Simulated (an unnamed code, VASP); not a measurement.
# GaSb in two plane-wave programs

Wanted: the spread between two codes on one cell, functional and k mesh. The cell is taken from a series of runs on this material, whose earlier steps may have relaxed, scaled, displaced or heated it; both programs get it as it stands.

Program: the unnamed code. Level of theory: plane waves, with VASP 6.6.1 beside it; PBEsol, spin-orbit coupling. Results are calculated unless marked as measured.

## 1. The structure

Symmetry: F-43m, No. 216, cubic system. The conventional cell has a = 6.137 Å, b = 6.137 Å, c = 6.137 Å, α = 90.00°, β = 90.00°, γ = 90.00°. Ga has 4 Sb at 2.66 Å nearest. Nearest to Sb lie 4 Ga at 2.66 Å. Farther neighbours are not listed.

Coordinates:

```xyz
2
Lattice="0.0000 3.0686 3.0686 3.0686 0.0000 3.0686 3.0686 3.0686 0.0000" Properties=species:S:1:pos:R:3 pbc="T T T"
Ga    0.0000    0.0000    0.0000
Sb    4.6029    4.6029    4.6029
```

## 2. VASP: relaxation of cell and atoms, PBEsol, spin-orbit coupling

The relaxed volume is the usual yardstick between codes: in a stiff, nearly cubic crystal its relative difference is about their pressure difference at one cell divided by the bulk modulus.

Lines of VASP's logs that name or quote its potential files are left out.

Contents of INCAR:

```
SYSTEM = GaSb
PREC = Accurate
ENCUT = 500
EDIFF = 1E-07
NELM = 200
ISMEAR = 0
SIGMA = 0.1
LREAL = .FALSE.
ALGO = Normal
GGA = PS
LNONCOLLINEAR = .TRUE.
MAGMOM = 0 0 0 0 0 0
NBANDS = 30
GGA_COMPAT = .FALSE.
LASPH = .TRUE.
LSORBIT = .TRUE.
LORBIT = 11
LWAVE = .FALSE.
LCHARG = .FALSE.
ISIF = 3
IBRION = 2
NSW = 80
EDIFFG = -0.005
NELMIN = 4
```

Contents of POSCAR:

```
GaSb
1.0
    0.0000000000      3.0686040000      3.0686040000
    3.0686040000      0.0000000000      3.0686040000
    3.0686040000      3.0686040000      0.0000000000
Ga Sb
1 1
Direct
    0.0000000000      0.0000000000      0.0000000000
    0.7500000000      0.7500000000      0.7500000000
```

Contents of KPOINTS:

```
Automatic mesh
0
Gamma
10 10 10
0 0 0
```

The projector-augmented-wave data sets are Ga_d and Sb (PBE family, release 64).

Command:

```bash
$ mpirun -np 1 vasp_ncl
```

Numbers of over 12 decimals in the logs are rounded to 6 here.

Log:

```text
[banner, memory and clock lines left out]
running    1 mpi-ranks, on    1 nodes
 distrk:  each k-point on    1 cores,    1 groups
 distr:  one band on    1 cores,    1 groups

 POSCAR found type information on POSCAR GaSb
 POSCAR found :  2 types and       2 ions
|                                                                             |
|               ----> ADVICE to this user running VASP <----                  |
|                                                                             |
|     You enforced a specific xc type in the INCAR file but a different       |
|     [... a line on the potential file left out ...]
|     I HOPE YOU KNOW WHAT YOU ARE DOING!                                     |
|                                                                             |

 LDA part: xc-table for (Slater+PW92), standard interpolation
 POSCAR, INCAR and KPOINTS ok, starting setup
 FFT: planning ... GRIDC
 FFT: planning ... GRID_SOFT
 FFT: planning ... GRID
 WAVECAR not read
 entering main loop
       N       E                     dE             d eps       ncg     rms          rms(c)
DAV:   1     0.121274699097E+03    0.12127E+03   -0.78433E+03  4688   0.146E+03
DAV:   2     0.700205229269E+01   -0.11427E+03   -0.10893E+03  4784   0.400E+02
DAV:   3    -0.781935267528E+01   -0.14821E+02   -0.14657E+02  5164   0.107E+02
DAV:   4    -0.830721731815E+01   -0.48786E+00   -0.48712E+00  5234   0.215E+01
DAV:   5    -0.831897624885E+01   -0.11759E-01   -0.11758E-01  5296   0.321E+00    0.351E+00
DAV:   6    -0.824516813813E+01    0.73808E-01   -0.87845E-02  6380   0.527E+00    0.202E+00
DAV:   7    -0.822124327499E+01    0.23925E-01   -0.35062E-02  5266   0.168E+00    0.127E+00
DAV:   8    -0.821983501360E+01    0.14083E-02   -0.51423E-03  5124   0.585E-01    0.255E-01
DAV:   9    -0.822011722656E+01   -0.28221E-03   -0.73766E-04  5344   0.300E-01    0.588E-02
DAV:  10    -0.822025202706E+01   -0.13480E-03   -0.14657E-04  4894   0.101E-01    0.161E-02
DAV:  11    -0.822028661218E+01   -0.34585E-04   -0.36038E-05  4938   0.471E-02    0.994E-03
DAV:  12    -0.822028670018E+01   -0.87999E-07   -0.23443E-06  6004   0.142E-02    0.420E-03
DAV:  13    -0.822028673450E+01   -0.34327E-07   -0.39793E-07  4408   0.421E-03
   1 F= -.82202867E+01 E0= -.82201845E+01  d E =-.822029E+01  mag=     0.0000     0.0000     0.0000
[...]
2 F= -.82210347E+01 E0= -.82209490E+01  d E =-.747993E-03  mag=     0.0000    -0.0000    -0.0000
[...]
3 F= -.82211254E+01 E0= -.82210361E+01  d E =-.838645E-03  mag=     0.0000     0.0000     0.0000
[...]
4 F= -.82211195E+01 E0= -.82210295E+01  d E =-.832813E-03  mag=    -0.0000    -0.0000    -0.0000
 curvature:  -0.35 expect dE=-0.782E-05 dE for cont linesearch -0.782E-05
 ZBRENT: interpolating
 opt :   0.7230  next Energy=    -8.221128 (dE=-0.841E-03)
 bond charge predicted
       N       E                     dE             d eps       ncg     rms          rms(c)
DAV:   1    -0.822114792095E+01   -0.28320E-04   -0.31019E-04  5960   0.293E-01    0.284E-02
DAV:   2    -0.822112909142E+01    0.18830E-04   -0.39638E-05  5994   0.114E-01    0.133E-02
DAV:   3    -0.822112439641E+01    0.46950E-05   -0.54557E-06  6062   0.372E-02    0.299E-03
DAV:   4    -0.822112398609E+01    0.41031E-06   -0.78112E-07  5402   0.117E-02    0.105E-03
DAV:   5    -0.822112396705E+01    0.19048E-07   -0.25054E-08  2586   0.203E-03
   5 F= -.82211240E+01 E0= -.82210344E+01  d E =-.837233E-03  mag=    -0.0000    -0.0000    -0.0000
 curvature:  -0.11 expect dE=-0.203E-07 dE for cont linesearch -0.203E-07
 trial: gam= 0.00000 g(F)=  0.324E-47 g(S)=  0.189E-06 ort =-0.206E-04 (trialstep = 0.945E+00)
 search vector abs. value=  0.190E-06
 reached required accuracy - stopping structural energy minimisation
```

Parts of OUTCAR (step 2):

```text
ion  position               nearest neighbor table
   1  0.000  0.000  0.000-   2 2.66   2 2.66   2 2.66   2 2.66
   2  0.750  0.750  0.750-   1 2.66   1 2.66   1 2.66   1 2.66

  LATTYP: Found a face centered cubic cell.
 ALAT       =     6.1372080000

 Subroutine GETGRP returns: Found 24 space group operations
 (whereof 24 operations were pure point group operations)

The static configuration has the point symmetry T_d .

 Found     73 irreducible k-points:

   k-points           NKPTS =     73   k-points in BZ     NKDIM =     73   number of bands    NBANDS=     30

   dimension x,y,z NGX =    32 NGY =   32 NGZ =   32
   dimension x,y,z NGXF=    64 NGYF=   64 NGZF=   64

   ENCUT  =  500.0 eV  36.75 Ry    6.06 a.u.   7.91  7.91  7.91*2*pi/ulx,y,z

   NELECT =      18.0000    total number of electrons

 k-points in reciprocal lattice and weights: Automatic mesh
   0.00000000  0.00000000  0.00000000       0.001
   0.10000000  0.00000000  0.00000000       0.004
  -0.10000000  0.00000000  0.00000000       0.004
   0.20000000  0.00000000  0.00000000       0.004
  -0.20000000  0.00000000  0.00000000       0.004
   0.30000000  0.00000000  0.00000000       0.004
  -0.30000000  0.00000000  0.00000000       0.004
   0.40000000  0.00000000  0.00000000       0.004
  -0.40000000  0.00000000  0.00000000       0.004
[...]
-0.30000000  0.40000000  0.20000000       0.024
  -0.30000000  0.50000000  0.20000000       0.012

 average (electrostatic) potential at core
       1 -65.5488       2 -87.4662

 E-fermi :   4.9456

 k-point     1 :       0.0000    0.0000    0.0000
  band No.  band energies     occupation
    ...
     12      -6.7688      1.00000
     13       4.2591      1.00000
     14       4.2591      1.00000
     15       4.7225      0.99920
     16       4.7225      0.99920
     17       4.9530      0.45840
     18       4.9530      0.45840
     19       4.9530      0.45840
     20       4.9530      0.45840
     21       7.3477      0.00000
    ...

 k-point     2 :       0.1000    0.0000    0.0000
  band No.  band energies     occupation
    ...
     14       3.0856      1.00000
     15       4.3293      1.00000
     16       4.3293      1.00000
     17       4.7699      0.99352
     18       4.7705      0.99337
     19       5.6940      0.00000
     20       5.6940      0.00000
     21       7.6384      0.00000
     22       7.6384      0.00000
     23       7.7971      0.00000
    ...

 k-point     3 :      -0.1000    0.0000    0.0000
  band No.  band energies     occupation
    ...
     14       3.0856      1.00000
     15       4.3293      1.00000
     16       4.3293      1.00000
     17       4.7699      0.99352
     18       4.7705      0.99337
     19       5.6940      0.00000
     20       5.6940      0.00000
     21       7.6384      0.00000
     22       7.6384      0.00000
     23       7.7971      0.00000
    ...

  Total        0.0016179      0.0016179      0.0016179      0.0000000      0.0000000     -0.0000000
  in kB        0.0452696      0.0452696      0.0452696      0.0000000      0.0000000     -0.0000000
  external PRESSURE =       0.0452696 kB  Pullay stress =       0.0000000 kB

  energy-cutoff  :      500.00
  volume of cell :       57.26
      direct lattice vectors                 reciprocal lattice vectors
     0.000000000  3.059183372  3.059183372    -0.163442311  0.163442311  0.163442311
     3.059183372  0.000000000  3.059183372     0.163442311 -0.163442311  0.163442311
     3.059183372  3.059183372 -0.000000000     0.163442311  0.163442311 -0.163442311

 POSITION                                       TOTAL-FORCE (eV/Angst)
 -----------------------------------------------------------------------------------
      0.00000      0.00000      0.00000        -0.000000     -0.000000     -0.000000
      4.58878      4.58878      4.58878         0.000000      0.000000      0.000000
 -----------------------------------------------------------------------------------
    total drift:                               -0.000000     -0.000000     -0.000000

  FREE ENERGIE OF THE ION-ELECTRON SYSTEM (eV)
  ---------------------------------------------------
  free  energy   TOTEN  =        -8.2211239670 eV

  energy  without entropy=       -8.2209447868  energy(sigma->0) =       -8.22103438

 reached required accuracy - stopping structural energy minimisation

 Spin-Orbit-Coupling matrix elements
 Ion:    1  E_soc:     -0.0126945
 Ion:    2  E_soc:     -0.1242836

 total charge
# of ion       s       p       d       tot
------------------------------------------
    1        0.912   0.763   9.962  11.638
    2        1.132   1.336   0.028   2.495
--------------------------------------------------
tot          2.044   2.099   9.990  14.133

 magnetization (x)
# of ion       s       p       d       tot
------------------------------------------
    1        0.000  -0.000   0.000  -0.000
    2        0.000   0.000   0.000   0.000
--------------------------------------------------
tot          0.000  -0.000   0.000  -0.000

 magnetization (y)
# of ion       s       p       d       tot
------------------------------------------
    1        0.000   0.000   0.000   0.000
    2       -0.000   0.000   0.000  -0.000
--------------------------------------------------
tot         -0.000   0.000   0.000  -0.000

 magnetization (z)
# of ion       s       p       d       tot
------------------------------------------
    1        0.000   0.000   0.000   0.000
    2        0.000  -0.000   0.000  -0.000
--------------------------------------------------
tot          0.000   0.000   0.000   0.000

[... 3 further parts left out ...]
```

CONTCAR:

```
GaSb
   1.00000000000000
     0.0000000000000000    3.0591833717079742    3.0591833717079742
     3.0591833717079742    0.0000000000000000    3.0591833717079742
     3.0591833717079742    3.0591833717079742   -0.0000000000000000
  Ga              Sb
     1     1
Direct
     0.0000000000000000    0.0000000000000000    0.0000000000000000
     0.7500000000000000    0.7500000000000000    0.7500000000000000
```

The PAW data sets were made with PBE, which is usual practice but a small mismatch for other functionals. The run keeps the 24 symmetry operations of its start, so it cannot find a distortion of lower symmetry.

[end of part 1 of 2]

[Lines on the potential files, build, host, timing and source positions are cut from VASP's logs without a mark.]

[Logs are printed without paths, hosts, clocks, repeated set-up lines and the standing remarks that a program may print on its own settings, such as how far it seeks lower states.]

[Hosts, paths, dates, database ids (printed as entryN), source tags and the programs' standing remarks are cut or masked in the printed files.]

[VASP runs that did not converge can be left out without a line of their own.]
